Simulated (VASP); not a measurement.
# Li3Au in VASP: a series of runs

Runs on Li3Au. Level: PBEsol. Tasks: single point.

Everything below comes from runs of VASP 6.6.1. Logs are shortened: lines on timing, memory, paths and dates and some standing lists are left out, and cuts for length are marked.

## (1) The cell of the first run

Symmetry: R-3m, No. 166, trigonal system. The conventional cell has a = 4.485 Å, b = 4.485 Å, c = 10.674 Å, α = 90.00°, β = 90.00°, γ = 120.00°. Li (site symmetry 3m) has 4 Au at 2.67 to 2.74 Å and 10 Li at 2.67 to 3.14 Å within 3.5 Å. Li (site symmetry -3m) has 8 Li at 2.67 to 2.74 Å and 6 Au at 3.14 Å within 3.5 Å. Within 3.5 Å of Au (site symmetry -3m) lie 14 Li at 2.67 to 3.14 Å.

## (2) Single point, PBEsol (biaxial strain in the a-b plane: +2.0 %, then relaxed in part)

INCAR reads:

```
PREC = Accurate
ENCUT = 520
EDIFF = 1E-7
ISMEAR = 0
SIGMA = 0.1
LREAL = False
LASPH = True
NELM = 60
ALGO = Fast
ISIF = 2
LWAVE = False
LCHARG = False
GGA = PS
NBANDS = 18
```

KPOINTS reads:

```
Automatic mesh
0
Gamma
  14 14 14
```

POSCAR reads:

```
Li3Au
1.0
    0.0000000000      3.1713704436      3.1713704436
    3.1713704436      0.0000000000      3.1713704436
    3.1112459537      3.1112459537      0.0601244899
Li Au
3 1
Direct
    0.2497907849      0.2497907849      0.2506276454
    0.7502092151      0.7502092151      0.7493723546
    0.5000000000      0.5000000000      0.5000000000
    0.0000000000      0.0000000000      0.0000000000
```

Potentials or basis: VASP PAW PBE potentials, release 64 (Li_sv, Au).

On the command line:

```sh
$ cat potpaw_PBE.64/Li_sv/POTCAR potpaw_PBE.64/Au/POTCAR > POTCAR
$ mpirun -np 1 vasp_std > vasp.out
```

OUTCAR:

```text
PREC = Accurate
   ENCUT = 520
   EDIFF = 1E-7
   ISMEAR = 0
   LREAL = False
   LASPH = True
   NELM = 60
   ISIF = 2
   GGA = PS

 ion  position               nearest neighbor table
   1  0.250  0.250  0.251-   4 2.67   4 2.74   4 2.74   4 2.74
   2  0.750  0.750  0.749-   4 2.67   4 2.74   4 2.74   4 2.74
   3  0.500  0.500  0.500-
   4  0.000  0.000  0.000-   2 2.67   1 2.67   2 2.74   2 2.74   1 2.74   1 2.74   2 2.74   1 2.74

  LATTYP: Found a trigonal (rhomboedric) cell.
 ALAT       =     4.4003769978
 COS(alpha) =     0.4805853710

  Lattice vectors:

 A1 = (   3.1112459537,  -0.0601244899,  -3.1112459537)
 A2 = (  -0.0601244899,   3.1112459537,  -3.1112459537)
 A3 = (   3.1112459537,   3.1112459537,   0.0601244899)

Analysis of symmetry for initial positions (statically):
=====================================================================
 Subroutine PRICEL returns:
 Original cell was already a primitive cell.

 Routine SETGRP: Setting up the symmetry group for a
 trigonal (rhombohedral) supercell.

 Subroutine GETGRP returns: Found 12 space group operations
 (whereof 12 operations were pure point group operations)
 out of a pool of 12 trial point group operations.

The static configuration has the point symmetry D_3d.

Analysis of symmetry for dynamics (positions and initial velocities):
=====================================================================
 Subroutine PRICEL returns:
 Original cell was already a primitive cell.

 Routine SETGRP: Setting up the symmetry group for a
 trigonal (rhombohedral) supercell.

 Subroutine GETGRP returns: Found 12 space group operations
 (whereof 12 operations were pure point group operations)
 out of a pool of 12 trial point group operations.

The dynamic configuration has the point symmetry D_3d.

 Subroutine INISYM returns: Found 12 space group operations
 (whereof 12 operations are pure point group operations),
 and found     1 'primitive' translations

----------------------------------------------------------------------------------------

                                     Primitive cell

  volume of cell :      61.9786

  direct lattice vectors                    reciprocal lattice vectors
     0.000000000  3.171370444  3.171370444    -0.159198797  0.156122298  0.159198797
     3.171370444  0.000000000  3.171370444     0.156122298 -0.159198797  0.159198797
     3.111245954  3.111245954  0.060124490     0.162275297  0.162275297 -0.162275297

  length of vectors
     4.484995093  4.484995093  4.400376998     0.273975703  0.273975703  0.281069058

  position of ions in fractional coordinates (direct lattice)
     0.249790785  0.249790785  0.250627645
     0.750209215  0.750209215  0.749372355
     0.500000000  0.500000000  0.500000000
     0.000000000  0.000000000  0.000000000

  ion indices of the primitive-cell ions
   primitive index   ion index
                 1           1
                 2           2
                 3           3
                 4           4

----------------------------------------------------------------------------------------

 KPOINTS: Automatic mesh

Automatic generation of k-mesh.
 Grid dimensions read from file:
 generate k-points for:   14   14   14

 Generating k-lattice:

  Cartesian coordinates                     Fractional coordinates (reciprocal lattice)
    -0.011371343  0.011151593  0.011371343     0.071428571  0.000000000 -0.000000000
     0.011151593 -0.011371343  0.011371343     0.000000000  0.071428571 -0.000000000
     0.011591093  0.011591093 -0.011591093     0.000000000  0.000000000  0.071428571

  Length of vectors
     0.019569693  0.019569693  0.020076361

  Shift w.r.t. Gamma in fractional coordinates (k-lattice)
     0.000000000  0.000000000  0.000000000

 Subroutine IBZKPT returns following result:
 ===========================================

 Found    288 irreducible k-points:

 Following reciprocal coordinates:
            Coordinates               Weight
  0.000000  0.000000  0.000000      1.000000
  0.071429  0.000000 -0.000000      6.000000
  0.142857  0.000000 -0.000000      6.000000
  0.214286  0.000000 -0.000000      6.000000
  0.285714  0.000000 -0.000000      6.000000
  0.357143  0.000000 -0.000000      6.000000
[... 16 lines left out ...]
  0.214286  0.142857  0.000000     12.000000
  0.285714  0.142857 -0.000000     12.000000
 [... further k-points ...]
   k-points           NKPTS =    288   k-points in BZ     NKDIM =    288   number of bands    NBANDS=     18
   number of dos      NEDOS =    301   number of ions     NIONS =      4
   total plane-waves  NPLWV =  46656
   dimension x,y,z NGX =    36 NGY =   36 NGZ =   36
   dimension x,y,z NGXF=    72 NGYF=   72 NGZF=   72
   ions per type =               3   1
   NGX,Y,Z   is equivalent  to a cutoff of  13.34, 13.34, 13.60 a.u.
   NGXF,Y,Z  is equivalent  to a cutoff of  26.69, 26.69, 27.20 a.u.
 SYSTEM =  unknown system
   PREC   = accura    normal or accurate (medium, high low for compatibility)
   ISTART =      0    job   : 0-new  1-cont  2-samecut
   ICHARG =      2    charge: 1-file 2-atom 10-const
   ISPIN  =      1    spin polarized calculation?
   LNONCOLLINEAR =      F non collinear calculations
   LSORBIT =      F    spin-orbit coupling
   LASPH  =      T    aspherical Exc in radial PAW
   ENCUT  =  520.0 eV  38.22 Ry    6.18 a.u.   8.34  8.34  8.18*2*pi/ulx,y,z
   NELM   =     60;   NELMIN=  2; NELMDL= -5     # of ELM steps
   EDIFF  = 0.1E-06   stopping-criterion for ELM
   LREAL  =      F    real-space projection
   EDIFFG = 0.1E-05   stopping-criterion for IOM
   NSW    =      0    number of steps for IOM
   IBRION =     -1    ionic relax: 0-MD 1-quasi-New 2-CG
   NFREE  =      0    steps in history (QN), initial steepest desc. (CG)
   ISIF   =      2    stress and relaxation
   ISYM   =      2    0-nonsym 1-usesym 2-fastsym
   POTIM  = 0.5000    time-step for ionic-motion
   TEBEG  =    0.0;   TEEND  =   0.0 temperature during run
   PSTRESS=    0.0 pullay stress
   NELECT =      20.0000    total number of electrons
   NUPDOWN=      -1.0000    fix difference up-down
   EMIN   =  10.00;   EMAX   =-10.00  energy-range for DOS
   EFERMI =   0.00;   METHOD = LEGACY
   ISMEAR =     0;   SIGMA  =   0.10  broadening in eV -4-tet -1-fermi 0-gaus
   EFERMI_NEDOS =   21; number of points for ismear=-14 and -15
   IALGO  =     68    algorithm
   IMIX   =      4    mixing-type and parameters
     AMIX     =   0.40;   BMIX     =  1.00
     AMIX_MAG =   1.60;   BMIX_MAG =  1.00
  volume/ion in A,a.u.               =      15.49       104.56
  Fermi-wavevector in a.u.,A,eV,Ry     =   1.122891  2.121957 17.155375  1.260884
  Thomas-Fermi vector in A             =   2.259554
   LORBIT       =      0    0 simple, 1 ext, 2 COOP (PROOUT), +10 PAW based schemes
   GGA     = PS    functional components
   LHFCALC =     F    Hartree Fock is set to
   AEXX    =    0.0000 exact exchange contribution
   IVDW    =     0    specifies the selected vdW correction
   LEPSILON=     F    determine dielectric tensor
   LRPA    =     F    only Hartree local field effects (RPA)
 non-spin polarized calculation
 RMM-DIIS sequential band-by-band and
 Gauss-broadening in eV      SIGMA  =   0.10
  energy-cutoff  :      520.00
  volume of cell :       61.98
 maximum number of plane-waves:      1687
 NGX is ok and might be reduce to    36
   NGX = 17   NGY = 17   NGZ = 17

 number of electron      20.0000004 magnetization

 Free energy of the ion-electron system (eV)
  ---------------------------------------------------
  ext. energy  EPLUGINS =         0.00000000
  ---------------------------------------------------
  free energy    TOTEN  =       -11.29037418 eV

  energy without entropy =      -11.28285946  energy(sigma->0) =      -11.28661682

 E-fermi :   3.5790     XC(G=0):  -9.2211

 val. band max:        3.5761342047   @ k =  -0.0714  -0.2857   0.0714
 cond. band min:       3.5868063882   @ k =  -0.2143   0.0000   0.2143
 fundamental gap:      0.0106721835
 Fermi energy:         3.5790452005

 k-point     1 :       0.0000    0.0000    0.0000
  band No.  band energies     occupation
      1     -42.1626      2.00000
      2     -41.5762      2.00000
      3     -41.5622      2.00000
      4      -2.4088      2.00000
      5      -0.9043      2.00000
      6      -0.9043      2.00000
[... 10 lines left out ...]
     17      10.3972      0.00000
     18      10.3973      0.00000

 k-point     2 :       0.0714    0.0000   -0.0000
  band No.  band energies     occupation
      1     -42.1625      2.00000
      2     -41.5761      2.00000
      3     -41.5624      2.00000
      4      -2.3637      2.00000
      5      -0.9001      2.00000
      6      -0.8951      2.00000
[... 10 lines left out ...]
     17      10.2654      0.00000
     18      10.4843      0.00000

 k-point     3 :       0.1429    0.0000   -0.0000
  band No.  band energies     occupation
      1     -42.1623      2.00000
      2     -41.5756      2.00000
      3     -41.5629      2.00000
      4      -2.2323      2.00000
      5      -0.8846      2.00000
      6      -0.8726      2.00000
[... 10 lines left out ...]
     17      10.2848      0.00000
     18      10.7054      0.00000

 k-point     4 :       0.2143    0.0000   -0.0000
  band No.  band energies     occupation
      1     -42.1620      2.00000
      2     -41.5748      2.00000
      3     -41.5638      2.00000
      4      -2.0284      2.00000
      5      -0.8521      2.00000
      6      -0.8484      2.00000
[... 375 lines left out ...]
      4      -2.1672      2.00000
      5      -0.9020      2.00000
      6      -0.8391      2.00000
[... 10 lines left out ...]
     17      11.5919      0.00000
     18      11.6655      0.00000

 k-point    23 :       0.2143    0.1429    0.0000
  band No.  band energies     occupation
      1     -42.1619      2.00000
      2     -41.5749      2.00000
      3     -41.5637      2.00000
      4      -2.0108      2.00000
      5      -0.8943      2.00000
      6      -0.8084      2.00000
[... 10 lines left out ...]
     17      11.7696      0.00000
     18      12.3274      0.00000

 k-point    24 :       0.2857    0.1429   -0.0000
  band No.  band energies     occupation
      1     -42.1617      2.00000
      2     -41.5742      2.00000
      3     -41.5646      2.00000
      4      -1.7933      2.00000
      5      -0.8687      2.00000
      6      -0.7957      2.00000
[... 10 lines left out ...]
     17      11.8306      0.00000
     18      12.9522      0.00000

 [... further k-points ...]
[... 5 lines left out ...]
  --------------------------------------------------------------------------------------
  -------------------------------------------------------------------------------------
  Total       -0.4532103     -0.4532103     -0.4532103      0.2021387     -0.2021387     -0.2021387
  in kB      -11.7157146    -11.7157146    -11.7157146      5.2253865     -5.2253865     -5.2253865
  external PRESSURE =     -11.7157146 kB  Pullay stress =       0.0000000 kB

 VOLUME and BASIS-vectors are now :
 -----------------------------------------------------------------------------
  energy-cutoff  :      520.00
  volume of cell :       61.98
      direct lattice vectors                 reciprocal lattice vectors
     0.000000000  3.171370444  3.171370444    -0.159198797  0.156122298  0.159198797
     3.171370444  0.000000000  3.171370444     0.156122298 -0.159198797  0.159198797
     3.111245954  3.111245954  0.060124490     0.162275297  0.162275297 -0.162275297

 POSITION                                       TOTAL-FORCE (eV/Angst)
 -----------------------------------------------------------------------------------
      1.57194      1.57194      1.59943         0.000012      0.000012     -0.000012
      4.71067      4.71067      4.80344        -0.000012     -0.000012      0.000012
      3.14131      3.14131      3.20143        -0.000000     -0.000000      0.000000
      0.00000      0.00000      0.00000        -0.000000      0.000000      0.000000
 -----------------------------------------------------------------------------------
    total drift:                                0.000000      0.000000      0.000000

  FREE ENERGIE OF THE ION-ELECTRON SYSTEM (eV)
  ---------------------------------------------------
  free  energy   TOTEN  =       -11.2903741788 eV

  energy  without entropy=      -11.2828594640  energy(sigma->0) =      -11.28661682
```

Run time: 13 min. Hardware: 1 thread of Intel Xeon Platinum 8259CL at 2.50GHz (Skylake/Cascade Lake), shared host; peak memory 0.42 GiB.

Results:

| Item | Value |
| --- | --- |
| Free energy | -11.2904 eV |
| Band gap on the k mesh | zero (bands 10 and 11 overlap by 4.64 eV) |

Levels at points of the mesh, in eV from the Fermi level:
| k point | band 6 | band 7 | band 8 | band 9 | band 10 | band 11 | band 12 | band 13 | band 14 | band 15 |
| --- | --- | --- | --- | --- | --- | --- | --- | --- | --- | --- |
| (0.00, 0.00, 0.00) | -4.48 | -4.48 | -4.11 | -4.11 | 3.90 | 3.90 | 4.24 | 5.76 | 5.76 | 6.02 |
| (0.50, 0.00, 0.00) | -4.43 | -4.01 | -4.01 | -3.60 | -2.11 | 3.02 | 3.11 | 4.55 | 4.56 | 6.82 |
| (0.50, 0.50, 0.00) | -4.02 | -3.99 | -3.96 | -3.14 | -1.35 | -0.05 | 0.17 | 3.88 | 6.35 | 10.82 |
| (0.00, 0.00, 0.50) | -4.44 | -3.99 | -3.99 | -3.59 | -2.01 | 2.86 | 2.86 | 4.40 | 4.40 | 6.52 |

Caveat: the cell differs from its parent crystal (biaxial strain in the a-b plane: +2.0 %, then relaxed in part); the cutoff is under 1.25 times the usual one of these potentials, so pressure, stress and relaxed cells hold a basis-set (Pulay) error; the PAW data sets were made with another functional, which shifts forces and pressure a little; spin-orbit coupling is left out, which moves the levels of the heavy elements.

[end of part 1 of 2]
